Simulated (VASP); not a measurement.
# YbSn (P4/mmm) in VASP: further runs, part 2 of 2

VASP 6.6.1. The steps go on from the part before.

## (3) Single point, PBEsol

This run uses another cell than the first one, of 25.62 Å³/atom.

INCAR reads:

```
SYSTEM = YbSn
PREC     = Accurate       ! precision mode
ENCUT    = 520            ! plane-wave cutoff, eV
EDIFF    = 1E-6           ! SCF threshold, eV
ISMEAR   = -1             ! smearing method
SIGMA    = 0.15           ! smearing width, eV
LREAL    = .False.        ! projectors in reciprocal space
LASPH    = .True.         ! aspherical terms in the spheres
NELM     = 60             ! most SCF steps
ALGO     = Normal         ! electronic algorithm
ISIF     = 2              ! what is computed and relaxed
LWAVE    = .False.        ! write WAVECAR
LCHARG   = .True.         ! write CHGCAR
GGA      = PS             ! functional
LELF     = .True.         ! ELF
LVHAR    = .True.       
NBANDS   = 26             ! bands
```

KPOINTS reads:

```
Automatic mesh
0
Gamma
  8 8 7
  0 0 0
```

POSCAR reads:

```
YbSn
1.0
    3.4437563659      0.0000000000      0.0000000000
    0.0000000000      3.4437563659      0.0000000000
    0.0000000000      0.0000000000      4.3203444322
Yb Sn
1 1
Direct
    0.5000000000      0.5000000000      0.5000000000
    0.0000000000      0.0000000000      0.0000000000
```

Potentials or basis: VASP PAW PBE potentials, release 64 (Yb, Sn_d).

Run with:

```console
cat potpaw_PBE.64/Yb/POTCAR potpaw_PBE.64/Sn_d/POTCAR > POTCAR
mpirun -np 1 vasp_std > vasp.out
```

OUTCAR:

```text
SYSTEM = YbSn
   PREC = Accurate
   ENCUT = 520
   EDIFF = 1E-6
   ISMEAR = -1
   LREAL = .False.
   LASPH = .True.
   NELM = 60
   ISIF = 2
   GGA = PS

 ion  position               nearest neighbor table
   1  0.500  0.500  0.500-   2 3.26   2 3.26   2 3.26   2 3.26   2 3.26   2 3.26   2 3.26   2 3.26

   2  0.000  0.000  0.000-   1 3.26   1 3.26   1 3.26   1 3.26   1 3.26   1 3.26   1 3.26   1 3.26

  LATTYP: Found a simple tetragonal cell.
 ALAT       =     3.4437563659
 C/A-ratio  =     1.2545441585

  Lattice vectors:

 A1 = (   3.4437563659,   0.0000000000,   0.0000000000)
 A2 = (   0.0000000000,   3.4437563659,   0.0000000000)
 A3 = (   0.0000000000,   0.0000000000,   4.3203444322)

Analysis of symmetry for initial positions (statically):
=====================================================================
 Subroutine PRICEL returns:
 Original cell was already a primitive cell.

 Routine SETGRP: Setting up the symmetry group for a
 simple tetragonal supercell.

 Subroutine GETGRP returns: Found 16 space group operations
 (whereof 16 operations were pure point group operations)
 out of a pool of 16 trial point group operations.

The static configuration has the point symmetry D_4h.

Analysis of symmetry for dynamics (positions and initial velocities):
=====================================================================
 Subroutine PRICEL returns:
 Original cell was already a primitive cell.

 Routine SETGRP: Setting up the symmetry group for a
 simple tetragonal supercell.

 Subroutine GETGRP returns: Found 16 space group operations
 (whereof 16 operations were pure point group operations)
 out of a pool of 16 trial point group operations.

The dynamic configuration has the point symmetry D_4h.

 Subroutine INISYM returns: Found 16 space group operations
 (whereof 16 operations are pure point group operations),
 and found     1 'primitive' translations

----------------------------------------------------------------------------------------

                                     Primitive cell
[... 103 lines left out ...]
   NUPDOWN=      -1.0000    fix difference up-down
   EMIN   =  10.00;   EMAX   =-10.00  energy-range for DOS
   EFERMI =   0.00;   METHOD = LEGACY
   ISMEAR =    -1;   SIGMA  =   0.15  broadening in eV -4-tet -1-fermi 0-gaus
   EFERMI_NEDOS =   21; number of points for ismear=-14 and -15
   IALGO  =     38    algorithm
   IMIX   =      4    mixing-type and parameters
     AMIX     =   0.40;   BMIX     =  1.00
     AMIX_MAG =   1.60;   BMIX_MAG =  1.00
  volume/ion in A,a.u.               =      25.62       172.88
  Fermi-wavevector in a.u.,A,eV,Ry     =   1.481864  2.800317 29.877310  2.195920
  Thomas-Fermi vector in A             =   2.595721
   LORBIT       =      0    0 simple, 1 ext, 2 COOP (PROOUT), +10 PAW based schemes
   GGA     = PS    functional components
   LHFCALC =     F    Hartree Fock is set to
   AEXX    =    0.0000 exact exchange contribution
   IVDW    =     0    specifies the selected vdW correction
   LEPSILON=     F    determine dielectric tensor
   LRPA    =     F    only Hartree local field effects (RPA)
 non-spin polarized calculation
  energy-cutoff  :      520.00
  volume of cell :       51.24
 maximum number of plane-waves:      1396
 NGX is ok and might be reduce to    28
   NGX = 13   NGY = 13   NGZ = 17

 number of electron      37.9999986 magnetization

 Free energy of the ion-electron system (eV)
  ---------------------------------------------------
  ext. energy  EPLUGINS =         0.00000000
  ---------------------------------------------------
  free energy    TOTEN  =        -9.66139693 eV

  energy without entropy =       -9.46170813  energy(sigma->0) =       -9.56155253

 E-fermi :   5.6859     XC(G=0): -10.9768

 val. band max:        5.6664927129   @ k =   0.0000   0.0000   0.0000
 cond. band min:       5.7330450007   @ k =   0.3750   0.3750   0.1429
 fundamental gap:      0.0665522878
 Fermi energy:         5.6858793093

 k-point     1 :       0.0000    0.0000    0.0000
  band No.  band energies     occupation
      1     -46.1218      2.00000
      2     -18.4371      2.00000
      3     -18.2822      2.00000
      4     -18.2822      2.00000
      5     -15.4634      2.00000
      6     -15.3484      2.00000
[... 685 lines left out ...]
     25      12.4731      0.00000
     26      13.4729      0.00000

 [... further k-points ...]
[... 5 lines left out ...]
  --------------------------------------------------------------------------------------
  -------------------------------------------------------------------------------------
  Total        0.0654313      0.0654313      0.5685443      0.0000000     -0.0000000      0.0000000
  in kB        2.0460342      2.0460342     17.7783582      0.0000000     -0.0000000      0.0000000
  external PRESSURE =       7.2901422 kB  Pullay stress =       0.0000000 kB

 VOLUME and BASIS-vectors are now :
 -----------------------------------------------------------------------------
  energy-cutoff  :      520.00
  volume of cell :       51.24
      direct lattice vectors                 reciprocal lattice vectors
     3.443756366  0.000000000  0.000000000     0.290380588  0.000000000  0.000000000
     0.000000000  3.443756366  0.000000000     0.000000000  0.290380588  0.000000000
     0.000000000  0.000000000  4.320344432     0.000000000  0.000000000  0.231463027

 POSITION                                       TOTAL-FORCE (eV/Angst)
 -----------------------------------------------------------------------------------
      1.72188      1.72188      2.16017         0.000000      0.000000      0.000000
      0.00000      0.00000      0.00000         0.000000      0.000000      0.000000
 -----------------------------------------------------------------------------------
    total drift:                                0.000000      0.000000      0.000000

  FREE ENERGIE OF THE ION-ELECTRON SYSTEM (eV)
  ---------------------------------------------------
  free  energy   TOTEN  =        -9.6613969311 eV

  energy  without entropy=       -9.4617081268  energy(sigma->0) =       -9.56155253
```

It took 73 s on 1 thread of Intel Xeon 6975P-C (Granite Rapids), shared host; peak memory 0.24 GiB.

Results:

* Free energy: -9.6614 eV
* Pressure: 0.7 GPa
* Band gap on the k mesh: zero (bands 19 and 20 overlap by 1.34 eV)

Stress tensor (GPa, compression positive):
```
0.20 0.00 0.00
0.00 0.20 0.00
0.00 0.00 1.78
```

Caveat: the PAW data sets were made with another functional, which shifts forces and pressure a little; spin-orbit coupling is left out, which moves the levels of the heavy elements.

## (4) Single point, PBEsol

This run uses another cell than the first one, of 26.34 Å³/atom.

INCAR reads:

```
PREC = Accurate
ENCUT = 520
EDIFF = 1E-6
ISMEAR = -1
SIGMA = 0.15
LREAL = F
LASPH = T
NELM = 80
ALGO = Normal
ISIF = 2
LWAVE = F
LCHARG = F
GGA = PS
NBANDS = 26
```

KPOINTS reads:

```
regular mesh
0
Gamma
  8 8 7
```

POSCAR reads:

```
YbSn
1.0
    3.4757931485      0.0000000000      0.0000000000
    0.0000000000      3.4757931485      0.0000000000
    0.0000000000      0.0000000000      4.3605359907
Yb Sn
1 1
Direct
    0.5000000000      0.5000000000      0.5000000000
    0.0000000000      0.0000000000      0.0000000000
```

Potentials or basis: VASP PAW PBE potentials, release 64 (Yb, Sn_d).

Run with:

```console
cat potpaw_PBE.64/Yb/POTCAR potpaw_PBE.64/Sn_d/POTCAR > POTCAR
mpirun -np 1 vasp_std > vasp.out
```

OUTCAR:

```text
PREC = Accurate
   ENCUT = 520
   EDIFF = 1E-6
   ISMEAR = -1
   LREAL = F
   LASPH = T
   NELM = 80
   ISIF = 2
   GGA = PS

 ion  position               nearest neighbor table
   1  0.500  0.500  0.500-   2 3.29   2 3.29   2 3.29   2 3.29   2 3.29   2 3.29   2 3.29   2 3.29

   2  0.000  0.000  0.000-   1 3.29   1 3.29   1 3.29   1 3.29   1 3.29   1 3.29   1 3.29   1 3.29

  LATTYP: Found a simple tetragonal cell.
 ALAT       =     3.4757931485
[... 885 lines left out ...]
 [... further k-points ...]

------------------------ aborting loop because EDIFF is reached ----------------------------------------

  FORCE on cell =-STRESS in cart. coord.  units (eV):
  Direction    XX          YY          ZZ          XY          YZ          ZX
  --------------------------------------------------------------------------------------
  -------------------------------------------------------------------------------------
  Total       -0.4530700     -0.4530700     -0.0229549      0.0000000     -0.0000000     -0.0000000
  in kB      -13.7793335    -13.7793335     -0.6981329      0.0000000     -0.0000000     -0.0000000
  external PRESSURE =      -9.4189333 kB  Pullay stress =       0.0000000 kB

 VOLUME and BASIS-vectors are now :
 -----------------------------------------------------------------------------
  energy-cutoff  :      520.00
  volume of cell :       52.68
      direct lattice vectors                 reciprocal lattice vectors
     3.475793149  0.000000000  0.000000000     0.287704117  0.000000000  0.000000000
     0.000000000  3.475793149  0.000000000     0.000000000  0.287704117  0.000000000
     0.000000000  0.000000000  4.360535991     0.000000000  0.000000000  0.229329606

 POSITION                                       TOTAL-FORCE (eV/Angst)
 -----------------------------------------------------------------------------------
      1.73790      1.73790      2.18027         0.000000      0.000000      0.000000
      0.00000      0.00000      0.00000         0.000000      0.000000      0.000000
 -----------------------------------------------------------------------------------
    total drift:                                0.000000      0.000000      0.000000

  FREE ENERGIE OF THE ION-ELECTRON SYSTEM (eV)
  ---------------------------------------------------
  free  energy   TOTEN  =        -9.6537610227 eV

  energy  without entropy=       -9.4516783158  energy(sigma->0) =       -9.55271967
```

stdout:

```text
POSCAR found type information on POSCAR YbSn
 POSCAR found :  2 types and       2 ions
 scaLAPACK will be used
 -----------------------------------------------------------------------------
|                                                                             |
|                                                                             |
|     You enforced a specific xc type in the INCAR file but a different       |
|     I HOPE YOU KNOW WHAT YOU ARE DOING!                                     |
|                                                                             |
 -----------------------------------------------------------------------------

 LDA part: xc-table for (Slater+PW92), standard interpolation
 POSCAR, INCAR and KPOINTS ok, starting setup
 FFT: planning ... GRIDC
 FFT: planning ... GRID_SOFT
 FFT: planning ... GRID
 WAVECAR not read
 entering main loop
```

Run time: 45 s. Hardware: 1 thread of Intel Xeon 6975P-C (Granite Rapids), shared host; peak memory 0.24 GiB.

What came out:

```yaml
Free_energy: -9.6538 eV
Pressure: -0.9 GPa
Band_gap_on_the_k_mesh: zero (bands 19 and 20 overlap by 1.40 eV)
```

Levels at points of the mesh, in eV from the Fermi level:
```tsv
k point	band 15	band 16	band 17	band 18	band 19	band 20	band 21	band 22	band 23	band 24
(0.00, 0.00, 0.00)	-0.69	-0.69	-0.68	-0.63	-0.05	0.56	3.27	3.27	4.74	4.74
(0.50, 0.00, 0.00)	-0.72	-0.70	-0.66	-0.63	-0.62	1.03	2.21	4.54	5.14	6.09
(0.50, 0.50, 0.00)	-0.72	-0.64	-0.63	-0.55	-0.55	0.17	1.89	1.89	2.64	2.85
```

Caveat: the PAW data sets were made with another functional, which shifts forces and pressure a little; spin-orbit coupling is left out, which moves the levels of the heavy elements.

## (5) Overview

| cell | gap on the mesh (eV) | pressure (GPa) |
| --- | --- | --- |
| a = 3.411, b = 3.411, c = 4.279 Å, 2 atoms | none | 3.2 |
| a = 3.444, b = 3.444, c = 4.320 Å, 2 atoms | none | 0.7 |
| a = 3.476, b = 3.476, c = 4.361 Å, 2 atoms | none | -0.9 |

Alike in all rows: task single point; level PBEsol; potentials or basis VASP PAW PBE potentials, release 64 (Yb, Sn_d); no spin polarisation; k mesh 8 × 8 × 7; cutoff (eV) 520; smearing fermi-dirac 0.15 eV.

Caveats: the PAW data sets were made with another functional, which shifts forces and pressure a little; spin-orbit coupling is left out, which moves the levels of the heavy elements; the cell is squeezed below the rest volume of this level (at least some runs).

Absolute energies hang on the potentials; compare differences alone.
